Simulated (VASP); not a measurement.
# FeAg2SnS4 (Hocartite) (I-42m) in VASP: reference runs

Aim: a first look at FeAg2SnS4 (Hocartite) with PBE, on the cell as given.

Program: VASP 6.6.1. These are calculated values, not measurements. Logs are shortened: lines on timing, memory, paths and dates and some standing lists are left out, and cuts for length are marked.

### 1 The crystal as given

The structure is tetragonal, space group I-42m (No. 121). Conventional cell: a = 5.740 Å, b = 5.740 Å, c = 10.960 Å, α = 90.00°, β = 90.00°, γ = 90.00°. Sn (site symmetry -42m) has 4 S at 2.53 Å as nearest neighbours. Ag (site symmetry -4) is surrounded by 4 S at 2.41 Å. Around Fe (site symmetry -42m) lie 4 S at 2.46 Å. S (site symmetry m) has 2 Ag at 2.41 Å and 1 Fe at 2.46 Å and 1 Sn at 2.53 Å as nearest neighbours.

### 2 Single point, PBE, collinear spin, ferromagnetic start

Contents of INCAR:

```
SYSTEM = FeAg2SnS4
  ALGO = Normal
  EDIFF = 1E-7
  ENCUT = 520
  GGA = PE
  ISIF = 2
  ISMEAR = -1
  ISPIN = 2
  LASPH = .True.
  LCHARG = .False.
  LMAXMIX = 4
  LORBIT = 11
  LREAL = .False.
  LWAVE = .False.
  MAGMOM = 0 0 0 3 0 0 0 0
  NBANDS = 48
  NELM = 100
  PREC = Accurate
  SIGMA = 0.05
```

Contents of KPOINTS:

```
k-points
0
Gamma
  7 7 7
  0 0 0
```

Contents of POSCAR:

```
FeAg2SnS4
1.0
   -2.8700000000      2.8700000000      5.4800000000
    2.8700000000     -2.8700000000      5.4800000000
    2.8700000000      2.8700000000     -5.4800000000
Sn Ag Fe S
1 2 1 4
Direct
    0.5000000000      0.5000000000      0.0000000000
    0.7500000000      0.2500000000      0.5000000000
    0.2500000000      0.7500000000      0.5000000000
    0.0000000000      0.0000000000      0.0000000000
    0.1130000000      0.6230000000      0.0000000000
    0.8870000000      0.8870000000      0.5100000000
    0.6230000000      0.1130000000      0.0000000000
    0.3770000000      0.3770000000      0.4900000000
```

Potentials or basis: VASP PAW PBE potentials, release 64 (Sn_d, Ag, Fe, S).

Run with:

```sh
$ cat potpaw_PBE.64/Sn_d/POTCAR potpaw_PBE.64/Ag/POTCAR potpaw_PBE.64/Fe/POTCAR potpaw_PBE.64/S/POTCAR > POTCAR
$ mpirun -np 1 vasp_std > vasp.out
```

OUTCAR:

```text
SYSTEM = FeAg2SnS4
   EDIFF = 1E-7
   ENCUT = 520
   GGA = PE
   ISIF = 2
   ISMEAR = -1
   ISPIN = 2
   LASPH = .True.
   LORBIT = 11
   LREAL = .False.
   NELM = 100
   PREC = Accurate

 ion  position               nearest neighbor table
   1  0.500  0.500  0.000-   5 2.53   7 2.53   6 2.53   8 2.53
   2  0.750  0.250  0.500-   5 2.41   6 2.41   8 2.41   7 2.41
   3  0.250  0.750  0.500-   6 2.41   7 2.41   8 2.41   5 2.41
   4  0.000  0.000  0.000-   8 2.46   6 2.46   7 2.46   5 2.46
   5  0.113  0.623  0.000-   3 2.41   2 2.41   4 2.46   1 2.53
   6  0.887  0.887  0.510-   2 2.41   3 2.41   4 2.46   1 2.53
   7  0.623  0.113  0.000-   2 2.41   3 2.41   4 2.46   1 2.53
   8  0.377  0.377  0.490-   2 2.41   3 2.41   4 2.46   1 2.53

  LATTYP: Found a body centered tetragonal cell.
 ALAT       =     5.7400000000
 C/A-ratio  =     1.9094076655

  Lattice vectors:

 A1 = (  -2.8700000000,   2.8700000000,   5.4800000000)
 A2 = (   2.8700000000,  -2.8700000000,   5.4800000000)
 A3 = (   2.8700000000,   2.8700000000,  -5.4800000000)

Analysis of symmetry for initial positions (statically):
=====================================================================
 Subroutine PRICEL returns:
 Original cell was already a primitive cell.

 Routine SETGRP: Setting up the symmetry group for a
 body centered tetragonal supercell.

 Subroutine GETGRP returns: Found  8 space group operations
 (whereof  8 operations were pure point group operations)
 out of a pool of 16 trial point group operations.

The static configuration has the point symmetry D_2d.

Analysis of symmetry for dynamics (positions and initial velocities):
=====================================================================
 Subroutine PRICEL returns:
 Original cell was already a primitive cell.

 Routine SETGRP: Setting up the symmetry group for a
 body centered tetragonal supercell.

 Subroutine GETGRP returns: Found  8 space group operations
 (whereof  8 operations were pure point group operations)
 out of a pool of 16 trial point group operations.

The dynamic configuration has the point symmetry D_2d.

Analysis of structural, dynamic, and magnetic symmetry:
=====================================================================
 Subroutine PRICEL returns:
 Original cell was already a primitive cell.

 Routine SETGRP: Setting up the symmetry group for a
[... 160 lines left out ...]
  ext. energy  EPLUGINS =         0.00000000
  ---------------------------------------------------
  free energy    TOTEN  =       -35.29600831 eV

  energy without entropy =      -35.28152783  energy(sigma->0) =      -35.28876807

 E-fermi :   4.8238     XC(G=0):  -9.5392

 val. band max:        4.7433794684   @ k =  -0.1429   0.4286   0.1429
 cond. band min:       4.8623777245   @ k =  -0.4286   0.4286   0.4286
 fundamental gap:      0.1189982561
 Fermi energy:         4.8238234349

 spin component 1

 k-point     1 :       0.0000    0.0000    0.0000
  band No.  band energies     occupation
      1     -17.3294      1.00000
      2     -17.3294      1.00000
      3     -17.3120      1.00000
      4     -17.2810      1.00000
      5     -17.2556      1.00000
      6      -9.2309      1.00000
[... 1165 lines left out ...]
     45      10.7384      0.00000
     46      11.0014      0.00000

 [... further k-points ...]

 spin component 2

 k-point     1 :       0.0000    0.0000    0.0000
  band No.  band energies     occupation
      1     -17.3321      1.00000
      2     -17.3321      1.00000
      3     -17.3157      1.00000
      4     -17.2835      1.00000
      5     -17.2601      1.00000
      6      -9.1394      1.00000
[... 1165 lines left out ...]
     45      11.0560      0.00000
     46      11.2310      0.00000

 [... further k-points ...]

 [bands above 46 left out]

------------------------ aborting loop because EDIFF is reached ----------------------------------------

  FORCE on cell =-STRESS in cart. coord.  units (eV):
  Direction    XX          YY          ZZ          XY          YZ          ZX
  --------------------------------------------------------------------------------------
  -------------------------------------------------------------------------------------
  Total        2.4225010      2.4225010      2.0471152      0.0000000      0.0000000      0.0000000
  in kB       21.4966211     21.4966211     18.1655487      0.0000000      0.0000000      0.0000000
  external PRESSURE =      20.3862636 kB  Pullay stress =       0.0000000 kB

 VOLUME and BASIS-vectors are now :
 -----------------------------------------------------------------------------
  energy-cutoff  :      520.00
  volume of cell :      180.55
      direct lattice vectors                 reciprocal lattice vectors
    -2.870000000  2.870000000  5.480000000     0.000000000  0.174216028  0.091240876
     2.870000000 -2.870000000  5.480000000     0.174216028  0.000000000  0.091240876
     2.870000000  2.870000000 -5.480000000     0.174216028  0.174216028  0.000000000

 POSITION                                       TOTAL-FORCE (eV/Angst)
 -----------------------------------------------------------------------------------
      0.00000      0.00000      5.48000        -0.000000      0.000000     -0.000000
      0.00000      2.87000      2.74000        -0.000000      0.000000     -0.000000
      2.87000      0.00000      2.74000        -0.000000      0.000000      0.000000
      0.00000      0.00000      0.00000        -0.000000      0.000000     -0.000000
      1.46370     -1.46370      4.03328         0.298680     -0.298680      1.579729
      1.46370      1.46370      6.92672         0.298680      0.298680     -1.579729
     -1.46370      1.46370      4.03328        -0.298680      0.298680      1.579729
      1.40630      1.40630      1.44672        -0.298680     -0.298680     -1.579729
 -----------------------------------------------------------------------------------
    total drift:                                0.000004      0.000004      0.000003

  FREE ENERGIE OF THE ION-ELECTRON SYSTEM (eV)
  ---------------------------------------------------
  free  energy   TOTEN  =       -35.2960083130 eV

  energy  without entropy=      -35.2815278300  energy(sigma->0) =      -35.28876807

 total charge

# of ion       s       p       d       tot
------------------------------------------
    1        1.149   0.965  10.060  12.174
    2        0.388   0.397   9.215  10.000
    3        0.388   0.397   9.215  10.000
    4        0.326   0.298   6.046   6.671
    5        1.336   2.351   0.000   3.687
    6        1.336   2.351   0.000   3.687
    7        1.336   2.351   0.000   3.687
    8        1.336   2.351   0.000   3.687
--------------------------------------------------
tot          7.595  11.461  34.536  53.592

 magnetization (x)

# of ion       s       p       d       tot
------------------------------------------
    1       -0.020   0.008   0.006  -0.005
    2        0.005   0.011   0.045   0.061
    3        0.005   0.011   0.045   0.061
    4        0.026   0.042   3.264   3.332
    5        0.006   0.054   0.000   0.059
    6        0.006   0.054   0.000   0.059
    7        0.006   0.054   0.000   0.059
    8        0.006   0.054   0.000   0.059
--------------------------------------------------
tot          0.040   0.287   3.359   3.686
```

OSZICAR:

```text
N       E                     dE             d eps       ncg     rms          rms(c)
DAV:   1     0.636341742464E+03    0.63634E+03   -0.29442E+04  8216   0.151E+03
DAV:   2     0.487825200450E+02   -0.58756E+03   -0.55393E+03  7720   0.431E+02
[... 13 lines left out ...]
DAV:  16    -0.352960106495E+02   -0.14600E-04   -0.21209E-05 11072   0.586E-02    0.328E-02
DAV:  17    -0.352960059632E+02    0.46863E-05   -0.87505E-06 10296   0.337E-02    0.126E-02
DAV:  18    -0.352960074403E+02   -0.14771E-05   -0.26633E-06  9704   0.148E-02    0.587E-03
DAV:  19    -0.352960080655E+02   -0.62521E-06   -0.58897E-07  9048   0.628E-03    0.254E-03
DAV:  20    -0.352960083159E+02   -0.25040E-06   -0.42662E-07  8688   0.275E-03    0.842E-04
DAV:  21    -0.352960083130E+02    0.29049E-08   -0.18720E-08  6032   0.110E-03
   1 F= -.35296008E+02 E0= -.35288768E+02  d E =-.144805E-01  mag=     3.9993
```

stdout:

```text
POSCAR found type information on POSCAR SnAgFeS
 POSCAR found :  4 types and       8 ions
 scaLAPACK will be used
 LDA part: xc-table for (Slater+PW92), standard interpolation
 POSCAR, INCAR and KPOINTS ok, starting setup
 FFT: planning ... GRIDC
 FFT: planning ... GRID_SOFT
 FFT: planning ... GRID
 WAVECAR not read
 entering main loop
```

It took 26 min on 1 thread of Intel Xeon 6975P-C (Granite Rapids), shared host; peak memory 0.83 GiB.

What came out:

* Free energy: -35.2960 eV
* Pressure: 2.0 GPa
* Largest force: 1.635 eV/Å
* Band gap on the k mesh: none (metal or under the smearing width)
* Net moment: 4.00 μB per cell
* Site moments: Sn -0.01; Ag +0.06; Fe +3.33; S +0.06 μB
* Valence electrons inside the program's atomic spheres: Sn 12.17; Ag 10.00; Fe 6.67; S 3.69

Forces in eV/Å, atoms in the order of the input:
```
Sn   0.000  0.000  0.000
Ag   0.000  0.000  0.000
Ag   0.000  0.000  0.000
Fe   0.000  0.000  0.000
S    0.299 -0.299  1.580
S    0.299  0.299 -1.580
S   -0.299  0.299  1.580
S   -0.299 -0.299 -1.580
```

Levels at points of the mesh, in eV from the Fermi level:
Spin up:
```tsv
k point	band 33	band 34	band 35	band 36	band 37	band 38	band 39	band 40
(0.00, 0.00, 0.00)	-2.08	-0.14	-0.10	-0.10	-0.08	2.09	3.05	3.61
```
Spin down:
| k point | band 28 | band 29 | band 30 | band 31 | band 32 | band 33 | band 34 | band 35 | band 36 | band 37 |
| --- | --- | --- | --- | --- | --- | --- | --- | --- | --- | --- |
| (0.00, 0.00, 0.00) | -2.66 | -1.18 | -0.83 | -0.74 | -0.74 | 0.33 | 0.38 | 1.00 | 1.23 | 1.23 |

Caveat: a cell with one magnetic atom can't hold antiferromagnetic order, which such compounds often take; forces of over 1 eV/Å show positions far from the minimum, so gaps and moduli don't describe the material at rest. With open d or f shells a metallic result of PBE can be an artefact of self-interaction; +U or a hybrid may open a gap.
